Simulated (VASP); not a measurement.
# CuPt (R-3m) in VASP: further runs, part 2 of 3

VASP 6.6.1.

## (4) Single point, PBEsol

This run uses another cell than the first one, of 13.40 Å³/atom.

The input, INCAR:

```
PREC     = Accurate       # precision mode
ENCUT    = 520            # plane-wave cutoff, eV
EDIFF    = 1E-6           # SCF threshold, eV
ISMEAR   = 0              # smearing method
SIGMA    = 0.1            # smearing width, eV
LREAL    = False          # projectors in reciprocal space
LASPH    = True           # aspherical terms in the spheres
NELM     = 100            # most SCF steps
ALGO     = Fast           # electronic algorithm
ISIF     = 2              # what is computed and relaxed
LWAVE    = False          # write WAVECAR
LCHARG   = False          # write CHGCAR
GGA      = PS             # functional
NBANDS   = 18             # bands
```

The input, KPOINTS:

```
regular mesh
0
Gamma
  18 18 18
```

The input, POSCAR:

```
CuPt
1.0
    1.3507966389      0.7798828031      4.2410923591
   -1.3507966389      0.7798828031      4.2410923591
    0.0000000000     -1.5597656062      4.2410923592
Cu Pt
1 1
Direct
    0.0000000000      0.0000000000      0.0000000000
    0.5000000000      0.5000000000      0.5000000000
```

Potentials or basis: VASP PAW PBE potentials, release 64 (Cu, Pt).

The run is started by

```console
cat potpaw_PBE.64/Cu/POTCAR potpaw_PBE.64/Pt/POTCAR > POTCAR
mpirun -np 1 vasp_std > vasp.out
```

OUTCAR:

```text
PREC = Accurate
   ENCUT = 520
   EDIFF = 1E-6
   ISMEAR = 0
   LREAL = False
   LASPH = True
   NELM = 100
   ISIF = 2
   GGA = PS

 ion  position               nearest neighbor table
   1  0.000  0.000  0.000-   2 2.63   2 2.63   2 2.63   2 2.63   2 2.63   2 2.63
   2  0.500  0.500  0.500-   1 2.63   1 2.63   1 2.63   1 2.63   1 2.63   1 2.63

  LATTYP: Found a trigonal (rhomboedric) cell.
 ALAT       =     4.5188198841
 COS(alpha) =     0.8212854647

  Lattice vectors:

 A1 = (   1.3507966389,   0.7798828031,   4.2410923591)
 A2 = (  -1.3507966389,   0.7798828031,   4.2410923591)
 A3 = (   0.0000000000,  -1.5597656062,   4.2410923592)

Analysis of symmetry for initial positions (statically):
=====================================================================
 Subroutine PRICEL returns:
 Original cell was already a primitive cell.

 Routine SETGRP: Setting up the symmetry group for a
 trigonal (rhombohedral) supercell.

 Subroutine GETGRP returns: Found 12 space group operations
 (whereof 12 operations were pure point group operations)
 out of a pool of 12 trial point group operations.

The static configuration has the point symmetry D_3d.

Analysis of symmetry for dynamics (positions and initial velocities):
=====================================================================
 Subroutine PRICEL returns:
 Original cell was already a primitive cell.

 Routine SETGRP: Setting up the symmetry group for a
 trigonal (rhombohedral) supercell.

 Subroutine GETGRP returns: Found 12 space group operations
 (whereof 12 operations were pure point group operations)
 out of a pool of 12 trial point group operations.

The dynamic configuration has the point symmetry D_3d.

 Subroutine INISYM returns: Found 12 space group operations
 (whereof 12 operations are pure point group operations),
 and found     1 'primitive' translations

----------------------------------------------------------------------------------------

                                     Primitive cell

  volume of cell :      26.8070

  direct lattice vectors                    reciprocal lattice vectors
     1.350796639  0.779882803  4.241092359     0.370151943  0.213707324  0.078596103
    -1.350796639  0.779882803  4.241092359    -0.370151943  0.213707324  0.078596103
     0.000000000 -1.559765606  4.241092359     0.000000000 -0.427414647  0.078596103

  length of vectors
     4.518819884  4.518819884  4.518819884     0.434580980  0.434580980  0.434580980

  position of ions in fractional coordinates (direct lattice)
     0.000000000  0.000000000  0.000000000
     0.500000000  0.500000000  0.500000000

  ion indices of the primitive-cell ions
   primitive index   ion index
                 1           1
                 2           2

----------------------------------------------------------------------------------------

 KPOINTS: regular mesh

Automatic generation of k-mesh.
 Grid dimensions read from file:
 generate k-points for:   18   18   18

 Generating k-lattice:

  Cartesian coordinates                     Fractional coordinates (reciprocal lattice)
     0.020563997  0.011872629  0.004366450     0.055555556  0.000000000  0.000000000
    -0.020563997  0.011872629  0.004366450     0.000000000  0.055555556  0.000000000
     0.000000000 -0.023745258  0.004366450    -0.000000000 -0.000000000  0.055555556

  Length of vectors
     0.024143388  0.024143388  0.024143388

  Shift w.r.t. Gamma in fractional coordinates (k-lattice)
     0.000000000  0.000000000  0.000000000

 Subroutine IBZKPT returns following result:
 ===========================================

 Found    580 irreducible k-points:

 Following reciprocal coordinates:
            Coordinates               Weight
  0.000000  0.000000  0.000000      1.000000
  0.055556 -0.000000  0.000000      6.000000
  0.111111 -0.000000  0.000000      6.000000
  0.166667 -0.000000  0.000000      6.000000
  0.222222 -0.000000  0.000000      6.000000
  0.277778 -0.000000  0.000000      6.000000
[... 16 lines left out ...]
 -0.277778  0.055556 -0.000000     12.000000
 -0.222222  0.055556  0.000000     12.000000
 [... further k-points ...]
   k-points           NKPTS =    580   k-points in BZ     NKDIM =    580   number of bands    NBANDS=     18
   number of dos      NEDOS =    301   number of ions     NIONS =      2
   total plane-waves  NPLWV =  46656
   dimension x,y,z NGX =    36 NGY =   36 NGZ =   36
   dimension x,y,z NGXF=    72 NGYF=   72 NGZF=   72
   ions per type =               1   1
   NGX,Y,Z   is equivalent  to a cutoff of  13.24, 13.24, 13.24 a.u.
   NGXF,Y,Z  is equivalent  to a cutoff of  26.49, 26.49, 26.49 a.u.
 SYSTEM =  unknown system
   PREC   = accura    normal or accurate (medium, high low for compatibility)
   ISTART =      0    job   : 0-new  1-cont  2-samecut
   ICHARG =      2    charge: 1-file 2-atom 10-const
   ISPIN  =      1    spin polarized calculation?
   LNONCOLLINEAR =      F non collinear calculations
   LSORBIT =      F    spin-orbit coupling
   LASPH  =      T    aspherical Exc in radial PAW
   ENCUT  =  520.0 eV  38.22 Ry    6.18 a.u.   8.40  8.40  8.40*2*pi/ulx,y,z
   NELM   =    100;   NELMIN=  2; NELMDL= -5     # of ELM steps
   EDIFF  = 0.1E-05   stopping-criterion for ELM
   LREAL  =      F    real-space projection
   EDIFFG = 0.1E-04   stopping-criterion for IOM
   NSW    =      0    number of steps for IOM
   IBRION =     -1    ionic relax: 0-MD 1-quasi-New 2-CG
   NFREE  =      0    steps in history (QN), initial steepest desc. (CG)
   ISIF   =      2    stress and relaxation
   ISYM   =      2    0-nonsym 1-usesym 2-fastsym
   POTIM  = 0.5000    time-step for ionic-motion
   TEBEG  =    0.0;   TEEND  =   0.0 temperature during run
   PSTRESS=    0.0 pullay stress
   NELECT =      21.0000    total number of electrons
   NUPDOWN=      -1.0000    fix difference up-down
   EMIN   =  10.00;   EMAX   =-10.00  energy-range for DOS
   EFERMI =   0.00;   METHOD = LEGACY
   ISMEAR =     0;   SIGMA  =   0.10  broadening in eV -4-tet -1-fermi 0-gaus
   EFERMI_NEDOS =   21; number of points for ismear=-14 and -15
   IALGO  =     68    algorithm
   IMIX   =      4    mixing-type and parameters
     AMIX     =   0.40;   BMIX     =  1.00
     AMIX_MAG =   1.60;   BMIX_MAG =  1.00
  volume/ion in A,a.u.               =      13.40        90.45
  Fermi-wavevector in a.u.,A,eV,Ry     =   1.509148  2.851876 30.987645  2.277528
  Thomas-Fermi vector in A             =   2.619508
   LORBIT       =      0    0 simple, 1 ext, 2 COOP (PROOUT), +10 PAW based schemes
   GGA     = PS    functional components
   LHFCALC =     F    Hartree Fock is set to
   AEXX    =    0.0000 exact exchange contribution
   IVDW    =     0    specifies the selected vdW correction
   LEPSILON=     F    determine dielectric tensor
   LRPA    =     F    only Hartree local field effects (RPA)
 non-spin polarized calculation
 RMM-DIIS sequential band-by-band and
 Gauss-broadening in eV      SIGMA  =   0.10
  energy-cutoff  :      520.00
  volume of cell :       26.81
 maximum number of plane-waves:       734
 NGX is ok and might be reduce to    36
   NGX = 17   NGY = 17   NGZ = 17

 number of electron      21.0000001 magnetization

 Free energy of the ion-electron system (eV)
  ---------------------------------------------------
  ext. energy  EPLUGINS =         0.00000000
  ---------------------------------------------------
  free energy    TOTEN  =       -11.58435525 eV

  energy without entropy =      -11.57726725  energy(sigma->0) =      -11.58081125

 E-fermi :   9.3948     XC(G=0): -13.3016

 val. band max:        9.3937880685   @ k =   0.3889   0.2778   0.0000
 cond. band min:       9.4016313420   @ k =  -0.3889   0.1667   0.1111
 fundamental gap:      0.0078432735
 Fermi energy:         9.3947607413

 k-point     1 :       0.0000    0.0000    0.0000
  band No.  band energies     occupation
      1      -0.4904      2.00000
      2       3.0134      2.00000
      3       5.6132      2.00000
      4       5.6132      2.00000
      5       6.5706      2.00000
      6       6.5706      2.00000
[... 10 lines left out ...]
     17      28.2438      0.00000
     18      32.3605      0.00000
[... 463 lines left out ...]
 k-point    24 :      -0.2222    0.0556    0.0000
  band No.  band energies     occupation
      1       1.5844      2.00000
      2       4.0825      2.00000
      3       5.0829      2.00000
      4       5.2979      2.00000
      5       6.6082      2.00000
      6       6.6234      2.00000
[... 10 lines left out ...]
     17      27.3246      0.00000
     18      28.4755      0.00000

 [... further k-points ...]

------------------------ aborting loop because EDIFF is reached ----------------------------------------

  FORCE on cell =-STRESS in cart. coord.  units (eV):
  Direction    XX          YY          ZZ          XY          YZ          ZX
  --------------------------------------------------------------------------------------
  -------------------------------------------------------------------------------------
  Total       -0.0626329     -0.0626329     -0.0283714      0.0000000      0.0000000      0.0000000
  in kB       -3.7433903     -3.7433903     -1.6956740      0.0000000      0.0000000      0.0000000
  external PRESSURE =      -3.0608182 kB  Pullay stress =       0.0000000 kB

 VOLUME and BASIS-vectors are now :
 -----------------------------------------------------------------------------
  energy-cutoff  :      520.00
  volume of cell :       26.81
      direct lattice vectors                 reciprocal lattice vectors
     1.350796639  0.779882803  4.241092359     0.370151943  0.213707324  0.078596103
    -1.350796639  0.779882803  4.241092359    -0.370151943  0.213707324  0.078596103
     0.000000000 -1.559765606  4.241092359     0.000000000 -0.427414647  0.078596103

 POSITION                                       TOTAL-FORCE (eV/Angst)
 -----------------------------------------------------------------------------------
      0.00000      0.00000      0.00000         0.000000      0.000000     -0.000000
      0.00000      0.00000      6.36164         0.000000     -0.000000      0.000000
 -----------------------------------------------------------------------------------
    total drift:                                0.000000      0.000000      0.000000

  FREE ENERGIE OF THE ION-ELECTRON SYSTEM (eV)
  ---------------------------------------------------
  free  energy   TOTEN  =       -11.5843552516 eV

  energy  without entropy=      -11.5772672529  energy(sigma->0) =      -11.58081125
```

Run time: 21 min. Hardware: 1 thread of Intel Xeon 8259CL, shared host; peak memory 0.46 GiB.

Results:

* Free energy: -11.5844 eV
* Pressure: -0.3 GPa
* Band gap on the k mesh: zero (an odd number of electrons rules out a gap without spin polarisation)

Levels at points of the mesh, in eV from the Fermi level:
| k point | band 8 | band 9 | band 10 | band 11 | band 12 | band 13 | band 14 | band 15 |
| --- | --- | --- | --- | --- | --- | --- | --- | --- |
| (0.00, 0.00, 0.00) | -1.78 | -1.78 | -0.34 | -0.34 | -0.25 | 5.89 | 15.38 | 18.57 |
| (0.50, 0.00, 0.00) | -1.94 | -1.41 | 0.53 | 0.97 | 3.46 | 6.45 | 8.83 | 11.91 |
| (0.50, 0.50, 0.00) | -0.74 | -0.48 | -0.17 | 0.56 | 1.78 | 5.31 | 8.64 | 11.59 |
| (0.50, 0.50, 0.50) | -2.45 | -1.93 | -1.93 | -1.04 | -1.04 | 12.39 | 15.79 | 15.84 |

Caveat: the PAW data sets were made with another functional, which shifts forces and pressure a little; spin-orbit coupling is left out, which moves the levels of the heavy elements.

(Continued in part 3 of 3.)
